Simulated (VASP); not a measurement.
# Al10Si2O19 (Pm) in VASP: electric field gradients with PBE

Aim: the electric field gradients of Al10Si2O19 with PBE.

Program: VASP 6.6.1. These are calculated values, not measurements. Logs are shortened: lines on timing, memory, paths and dates and some standing lists are left out, and cuts for length are marked.

## (1) The structure

The structure is monoclinic, space group Pm (No. 6). The conventional cell has a = 7.556 Å, b = 2.939 Å, c = 15.975 Å, α = 90.00°, β = 90.70°, γ = 90.00°. Al (site symmetry m) has 6 O at 1.87 to 2.02 Å as nearest neighbours. Al (site symmetry m) is surrounded by 4 O at 1.71 to 1.96 Å. Around Al (site symmetry m) lie 4 O at 1.76 to 1.84 Å. Al (site symmetry m) has 4 O at 1.73 to 1.91 Å as nearest neighbours. Al (site symmetry m) has 4 O at 1.73 to 1.77 Å as nearest neighbours. Al (site symmetry m) is surrounded by 4 O at 1.76 to 1.79 Å. Al (site symmetry m) has 4 O at 1.74 to 1.86 Å as nearest neighbours. Around Al (site symmetry m) lie 6 O at 1.91 to 1.99 Å.

The cell comes from a database or a generator and needn't be the stable form of this composition.

## (2) Electric field gradients, PBE

Contents of INCAR:

```
SYSTEM = Al10Si2O19
PREC     = Accurate       ! precision mode
ENCUT    = 520            ! plane-wave cutoff, eV
EDIFF    = 1E-8           ! SCF threshold, eV
ISMEAR   = -1             ! smearing method
SIGMA    = 0.02           ! smearing width, eV
LREAL    = Auto         
LASPH    = .True.         ! aspherical terms in the spheres
NELM     = 100            ! most SCF steps
ALGO     = Fast           ! electronic algorithm
ISIF     = 2              ! what is computed and relaxed
LWAVE    = .False.        ! write WAVECAR
LCHARG   = .False.        ! write CHGCAR
GGA      = PE             ! functional
LEFG     = .True.       
NBANDS   = 97             ! bands
```

Contents of KPOINTS:

```
Automatic mesh
0
Gamma
  3 7 2
  0 0 0
```

Contents of POSCAR:

```
Al10Si2O19
1.0
    7.5559562862      0.0000000000      0.0000000000
    0.0000000000      2.9389590000      0.0000000000
   -0.1952576231      0.0000000000     15.9736918638
Al Si O
10 2 19
Direct
    0.9636570000      0.0000000000      0.9953540000
    0.2396180000      0.5000000000      0.1140370000
    0.3415150000      0.5000000000      0.4150800000
    0.6440290000      0.5000000000      0.0953640000
    0.8317220000      0.5000000000      0.8306050000
    0.6444030000      0.5000000000      0.5776910000
    0.7353430000      0.5000000000      0.3965260000
    0.4884250000      0.0000000000      0.2559830000
    0.0091380000      0.0000000000      0.5101240000
    0.4942090000      0.0000000000      0.7417700000
    0.3337000000      0.5000000000      0.9369310000
    0.1295930000      0.5000000000      0.6814650000
    0.8607500000      0.0000000000      0.4136360000
    0.8510210000      0.0000000000      0.8902470000
    0.9789030000      0.5000000000      0.7487480000
    0.3587820000      0.5000000000      0.2058630000
    0.3283470000      0.5000000000      0.7253600000
    0.4286850000      0.5000000000      0.0314740000
    0.6202450000      0.5000000000      0.3015320000
    0.5530640000      0.5000000000      0.4736680000
    0.6176860000      0.5000000000      0.7842910000
    0.1558210000      0.5000000000      0.4816270000
    0.8328300000      0.5000000000      0.0323720000
    0.1220100000      0.5000000000      0.9518420000
    0.8734280000      0.5000000000      0.5572380000
    0.1215840000      0.0000000000      0.0913760000
    0.1295360000      0.0000000000      0.6279440000
    0.3419900000      0.0000000000      0.3547880000
    0.6315890000      0.0000000000      0.1525430000
    0.3846380000      0.0000000000      0.8903000000
    0.5801430000      0.0000000000      0.6330700000
```

Potentials or basis: VASP PAW PBE potentials, release 64 (Al, Si, O).

Started as:

```console
cat potpaw_PBE.64/Al/POTCAR potpaw_PBE.64/Si/POTCAR potpaw_PBE.64/O/POTCAR > POTCAR
mpirun -np 1 vasp_std > vasp.out
```

OUTCAR:

```text
SYSTEM = Al10Si2O19
   PREC = Accurate
   ENCUT = 520
   EDIFF = 1E-8
   ISMEAR = -1
   LREAL = Auto
   LASPH = .True.
   NELM = 100
   ISIF = 2
   GGA = PE

 ion  position               nearest neighbor table
   1  0.964  0.000  0.995-  23 1.87  23 1.87  14 1.87  26 1.93  24 2.02  24 2.02   2 3.16   2 3.16
                             5 3.16   5 3.16   4 3.26   4 3.26
   2  0.240  0.500  0.114-  16 1.71  26 1.75  26 1.75  18 1.96  11 2.93   4 3.07   1 3.16   1 3.16
                             8 3.28   8 3.28
   3  0.342  0.500  0.415-  28 1.76  28 1.76  22 1.77  20 1.84   7 2.99   8 3.15   8 3.15   9 3.30
                             9 3.30
   4  0.644  0.500  0.095-  29 1.73  29 1.73  23 1.76  18 1.91   2 3.07   8 3.19   8 3.19   1 3.26
                             1 3.26
   5  0.832  0.500  0.831-  15 1.73  14 1.76  14 1.76  21 1.77   1 3.16   1 3.16  10 3.25  10 3.25

   6  0.644  0.500  0.578-  25 1.76  31 1.79  31 1.79  20 1.79   7 2.98  10 3.22  10 3.22   9 3.32
                             9 3.32
   7  0.735  0.500  0.397-  19 1.74  13 1.77  13 1.77  20 1.86   6 2.98   3 2.99   9 3.10   9 3.10
                             8 3.25   8 3.25
   8  0.488  0.000  0.256-  19 1.91  19 1.91  16 1.93  16 1.93  28 1.94  29 1.99   3 3.15   3 3.15
                             4 3.19   4 3.19   7 3.25   7 3.25   2 3.28   2 3.28
   9  0.009  0.000  0.510-  13 1.89  22 1.90  22 1.90  25 1.95  25 1.95  27 2.08   7 3.10   7 3.10
                            12 3.23  12 3.23   3 3.30   3 3.30   6 3.32   6 3.32
  10  0.494  0.000  0.742-  31 1.86  21 1.86  21 1.86  17 1.95  17 1.95  30 2.52   6 3.22   6 3.22
                             5 3.25   5 3.25
  11  0.334  0.500  0.937-  24 1.62  18 1.66  30 1.69  30 1.69   2 2.93
  12  0.130  0.500  0.681-  15 1.58  17 1.65  27 1.70  27 1.70   9 3.23   9 3.23
  13  0.861  0.000  0.414-   7 1.77   7 1.77   9 1.89
  14  0.851  0.000  0.890-   5 1.76   5 1.76   1 1.87
  15  0.979  0.500  0.749-  12 1.58   5 1.73
  16  0.359  0.500  0.206-   2 1.71   8 1.93   8 1.93
  17  0.328  0.500  0.725-  12 1.65  10 1.95  10 1.95
  18  0.429  0.500  0.031-  11 1.66   4 1.91   2 1.96
  19  0.620  0.500  0.302-   7 1.74   8 1.91   8 1.91
  20  0.553  0.500  0.474-   6 1.79   3 1.84   7 1.86
  21  0.618  0.500  0.784-   5 1.77  10 1.86  10 1.86
[... 8 lines left out ...]
  30  0.385  0.000  0.890-  11 1.69  11 1.69  10 2.52
  31  0.580  0.000  0.633-   6 1.79   6 1.79  10 1.86

  LATTYP: Found a simple monoclinic cell.
 ALAT       =     7.5559562862
 B/A-ratio  =     0.3889592381
 C/A-ratio  =     2.1142109085
 COS(beta)  =    -0.0122227872

  Lattice vectors:

 A1 = (   7.5559562862,   0.0000000000,   0.0000000000)
 A2 = (   0.0000000000,   2.9389590000,   0.0000000000)
 A3 = (  -0.1952576231,   0.0000000000,  15.9736918638)

Analysis of symmetry for initial positions (statically):
=====================================================================
 Subroutine PRICEL returns:
 Original cell was already a primitive cell.

 Routine SETGRP: Setting up the symmetry group for a
 simple monoclinic supercell.

 Subroutine GETGRP returns: Found  2 space group operations
 (whereof  2 operations were pure point group operations)
 out of a pool of  4 trial point group operations.

The static configuration has the point symmetry C_1h.

Analysis of symmetry for dynamics (positions and initial velocities):
=====================================================================
 Subroutine PRICEL returns:
 Original cell was already a primitive cell.

 Routine SETGRP: Setting up the symmetry group for a
 simple monoclinic supercell.

 Subroutine GETGRP returns: Found  2 space group operations
 (whereof  2 operations were pure point group operations)
 out of a pool of  4 trial point group operations.

The dynamic configuration has the point symmetry C_1h.

 Subroutine INISYM returns: Found  2 space group operations
 (whereof  2 operations are pure point group operations),
 and found     1 'primitive' translations

----------------------------------------------------------------------------------------

                                     Primitive cell

  volume of cell :     354.7221

  direct lattice vectors                    reciprocal lattice vectors
     7.555956286  0.000000000  0.000000000     0.132345922  0.000000000  0.001617757
     0.000000000  2.938959000  0.000000000     0.000000000  0.340256533  0.000000000
    -0.195257623  0.000000000 15.973691864     0.000000000  0.000000000  0.062602935

[... 138 lines left out ...]
   ISIF   =      2    stress and relaxation
   ISYM   =      2    0-nonsym 1-usesym 2-fastsym
   POTIM  = 0.5000    time-step for ionic-motion
   TEBEG  =    0.0;   TEEND  =   0.0 temperature during run
   PSTRESS=    0.0 pullay stress
   NELECT =     152.0000    total number of electrons
   NUPDOWN=      -1.0000    fix difference up-down
   EMIN   =  10.00;   EMAX   =-10.00  energy-range for DOS
   EFERMI =   0.00;   METHOD = LEGACY
   ISMEAR =    -1;   SIGMA  =   0.02  broadening in eV -4-tet -1-fermi 0-gaus
   EFERMI_NEDOS =   21; number of points for ismear=-14 and -15
   IALGO  =     68    algorithm
   IMIX   =      4    mixing-type and parameters
     AMIX     =   0.40;   BMIX     =  1.00
     AMIX_MAG =   1.60;   BMIX_MAG =  1.00
  volume/ion in A,a.u.               =      11.44        77.22
  Fermi-wavevector in a.u.,A,eV,Ry     =   1.234222  2.332341 20.725807  1.523304
  Thomas-Fermi vector in A             =   2.368921
   LORBIT       =      0    0 simple, 1 ext, 2 COOP (PROOUT), +10 PAW based schemes
   GGA     = PE    functional components
   LHFCALC =     F    Hartree Fock is set to
   AEXX    =    0.0000 exact exchange contribution
   IVDW    =     0    specifies the selected vdW correction
   LEPSILON=     F    determine dielectric tensor
   LRPA    =     F    only Hartree local field effects (RPA)
 non-spin polarized calculation
 RMM-DIIS sequential band-by-band and
  energy-cutoff  :      520.00
  volume of cell :      354.72
 maximum number of plane-waves:      9617
   NGX = 29   NGY = 11   NGZ = 59

 number of electron     151.9999976 magnetization

 Free energy of the ion-electron system (eV)
  ---------------------------------------------------
  ext. energy  EPLUGINS =         0.00000000
  ---------------------------------------------------
  free energy    TOTEN  =      -232.92500199 eV

  energy without entropy =     -232.92500199  energy(sigma->0) =     -232.92500199

 E-fermi :   3.8840     XC(G=0):  -9.7770

 val. band max:        3.3598059667   @ k =   0.0000   0.1429   0.0000
 cond. band min:       7.0992079200   @ k =   0.0000   0.0000   0.0000
 fundamental gap:      3.7394019533
 Fermi energy:         3.8840014355

 k-point     1 :       0.0000    0.0000    0.0000
  band No.  band energies     occupation
      1     -17.2182      2.00000
      2     -16.9197      2.00000
      3     -15.7522      2.00000
      4     -15.4112      2.00000
      5     -15.3577      2.00000
      6     -15.0076      2.00000
[... 1445 lines left out ...]
     87      11.8913      0.00000
     88      12.0621      0.00000
 [bands above 88 left out]

------------------------ aborting loop because EDIFF is reached ----------------------------------------

  FORCE on cell =-STRESS in cart. coord.  units (eV):
  Direction    XX          YY          ZZ          XY          YZ          ZX
  --------------------------------------------------------------------------------------
  -------------------------------------------------------------------------------------
  Total        0.4442848     -0.8077101      0.9763753      0.0000000      0.0000000      0.4244683
  in kB        2.0067061     -3.6481934      4.4100051      0.0000000      0.0000000      1.9172006
  external PRESSURE =       0.9228393 kB  Pullay stress =       0.0000000 kB

 VOLUME and BASIS-vectors are now :
 -----------------------------------------------------------------------------
  energy-cutoff  :      520.00
  volume of cell :      354.72
      direct lattice vectors                 reciprocal lattice vectors
     7.555956286  0.000000000  0.000000000     0.132345922  0.000000000  0.001617757
     0.000000000  2.938959000  0.000000000     0.000000000  0.340256533  0.000000000
    -0.195257623  0.000000000 15.973691864     0.000000000  0.000000000  0.062602935

 POSITION                                       TOTAL-FORCE (eV/Angst)
 -----------------------------------------------------------------------------------
      7.08700      0.00000     15.89948        -0.012746      0.000000     -0.036537
      1.78828      1.46948      1.82159        -0.051497      0.000000     -0.034457
      2.49942      1.46948      6.63036        -0.045127      0.000000      0.090278
      4.84763      1.46948      1.52332         0.027191      0.000000     -0.032954
      6.12227      1.46948     13.26783        -0.000974      0.000000     -0.056860
      4.75628      1.46948      9.22786         0.001764      0.000000     -0.060005
[... 23 lines left out ...]
      2.73247      0.00000     14.22138         0.055669      0.000000      0.089114
      4.25992      0.00000     10.11247        -0.039042      0.000000     -0.008312
 -----------------------------------------------------------------------------------
    total drift:                               -0.006093      0.000000     -0.011176

  FREE ENERGIE OF THE ION-ELECTRON SYSTEM (eV)
  ---------------------------------------------------
  free  energy   TOTEN  =      -232.9250019918 eV

  energy  without entropy=     -232.9250019918  energy(sigma->0) =     -232.92500199

 Electric field gradients (V/A^2)
---------------------------------------------------------------------
 ion       V_xx      V_yy      V_zz      V_xy      V_xz      V_yz
---------------------------------------------------------------------
   1       6.128    -3.657    -2.471     0.000    -8.803     0.000
   2      11.923   -15.292     3.369     0.000   -39.987    -0.000
   3       7.783   -15.983     8.199    -0.000    11.907     0.000
   4      17.297   -29.761    12.464     0.000    24.444    -0.000
   5       5.679    -7.044     1.366     0.000     2.548     0.000
   6      -3.146     1.449     1.697    -0.000     7.002    -0.000
[... 23 lines left out ...]
  30     -78.037   101.744   -23.706     0.000   -23.940    -0.000
  31     -40.460    21.761    18.700    -0.000   -34.739    -0.000
---------------------------------------------------------------------

 Electric field gradients after diagonalization (V/A^2)
 (convention: |V_zz| > |V_xx| > |V_yy|)
----------------------------------------------------------------------
 ion       V_xx      V_yy      V_zz     asymmetry (V_yy - V_xx)/ V_zz
----------------------------------------------------------------------
   1      -7.968    -3.657    11.625       0.371
   2     -32.569   -15.292    47.861       0.361
   3     -15.983    -3.917    19.900       0.606
   4     -29.761    -9.682    39.444       0.509
   5       6.860     0.184    -7.044       0.948
   6       6.685     1.449    -8.134       0.644
[... 23 lines left out ...]
  30     -87.081   -14.663   101.744       0.712
  31      34.746    21.761   -56.507       0.230
----------------------------------------------------------------------

           NMR quadrupolar parameters

 Cq : quadrupolar parameter    Cq=e*Q*V_zz/h
 eta: asymmetry parameters     (V_yy - V_xx)/ V_zz
 Q  : nuclear electric quadrupole moment in mb (millibarn)
----------------------------------------------------------------------
 ion       Cq(MHz)       eta       Q (mb)
----------------------------------------------------------------------
   1       0.028       0.371       1.000
   2       0.116       0.361       1.000
   3       0.048       0.606       1.000
   4       0.095       0.509       1.000
   5      -0.017       0.948       1.000
   6      -0.020       0.644       1.000
[... 23 lines left out ...]
  30       0.246       0.712       1.000
  31      -0.137       0.230       1.000
----------------------------------------------------------------------
```

Run time: 10 min. Hardware: 1 thread of AMD EPYC 9R45 (Zen 5), shared host; peak memory 0.57 GiB.

Results:

* Free energy: -232.9250 eV
* Pressure: 0.1 GPa
* Largest force: 0.200 eV/Å
* Band gap on the k mesh: 3.74 eV, indirect (least direct gap 3.75 eV)

Forces on the atoms (eV/Å):
```
Al  -0.013  0.000 -0.037
Al  -0.051  0.000 -0.034
Al  -0.045  0.000  0.090
Al   0.027  0.000 -0.033
Al  -0.001  0.000 -0.057
Al   0.002  0.000 -0.060
Al   0.047  0.000  0.074
Al  -0.012  0.000  0.018
Al  -0.017  0.000 -0.014
Al   0.046  0.000 -0.060
Si   0.096  0.000  0.026
Si  -0.121  0.000  0.034
O    0.011  0.000 -0.059
O    0.052  0.000  0.009
O    0.037  0.000 -0.024
O    0.015  0.000  0.090
O    0.152  0.000  0.046
O   -0.010  0.000  0.133
O   -0.013  0.000 -0.074
O   -0.063  0.000 -0.052
O    0.035  0.000 -0.098
O    0.052  0.000 -0.037
O   -0.030  0.000 -0.024
O   -0.193  0.000  0.050
O   -0.067  0.000 -0.022
O   -0.032  0.000  0.044
O    0.018  0.000 -0.033
O    0.024  0.000 -0.024
O    0.037  0.000  0.047
O    0.056  0.000  0.089
O   -0.039  0.000 -0.008
```

Levels at points of the mesh, in eV from the valence-band top:
```tsv
k point	band 73	band 74	band 75	band 76	band 77	band 78	band 79	band 80
(0.00, 0.00, 0.00)	-0.61	-0.58	-0.37	-0.01	3.74	4.71	5.23	5.68
(0.00, 0.00, 0.50)	-0.61	-0.60	-0.36	-0.01	3.81	4.57	5.19	5.64
```

Electric field gradients, principal values (V/Å²):
| atom | Vxx | Vyy | Vzz |
| --- | --- | --- | --- |
| 1 Al | -3.657 | -7.968 | 11.625 |
| 2 Al | -15.292 | -32.569 | 47.861 |
| 3 Al | -3.917 | -15.983 | 19.900 |
| 4 Al | -9.682 | -29.761 | 39.444 |
| 5 Al | 0.184 | 6.860 | -7.044 |
| 6 Al | 1.449 | 6.685 | -8.134 |
| 7 Al | -8.092 | -16.794 | 24.887 |
| 8 Al | -0.265 | -11.569 | 11.834 |
| 9 Al | -2.360 | -15.060 | 17.420 |
| 10 Al | -2.300 | -21.102 | 23.402 |
| 11 Si | -3.662 | -18.455 | 22.118 |
| 12 Si | 8.606 | 29.647 | -38.254 |
| 13 O | 18.792 | 28.206 | -46.999 |
| 14 O | 20.778 | 31.939 | -52.718 |
| 15 O | -34.230 | -40.826 | 75.056 |
| 16 O | 19.913 | 28.036 | -47.948 |
| 17 O | 15.395 | 46.699 | -62.094 |
| 18 O | 9.205 | 64.215 | -73.420 |
| 19 O | 23.522 | 25.409 | -48.931 |
| 20 O | 21.357 | 34.182 | -55.539 |
| 21 O | 13.812 | 36.750 | -50.562 |
| 22 O | 25.014 | 27.226 | -52.240 |
| 23 O | 23.571 | 35.882 | -59.453 |
| 24 O | -9.120 | -51.740 | 60.860 |
| 25 O | 15.128 | 23.618 | -38.747 |
| 26 O | 18.892 | 28.396 | -47.288 |
| 27 O | 2.442 | 92.630 | -95.072 |
| 28 O | 16.681 | 31.410 | -48.091 |
| 29 O | 16.539 | 30.907 | -47.446 |
| 30 O | -14.663 | -87.081 | 101.744 |
| 31 O | 21.761 | 34.746 | -56.507 |

Caveat: an odd mesh through Γ misses points on the zone boundary, where band edges often lie. As with any semilocal functional, this PBE gap is likely too small.
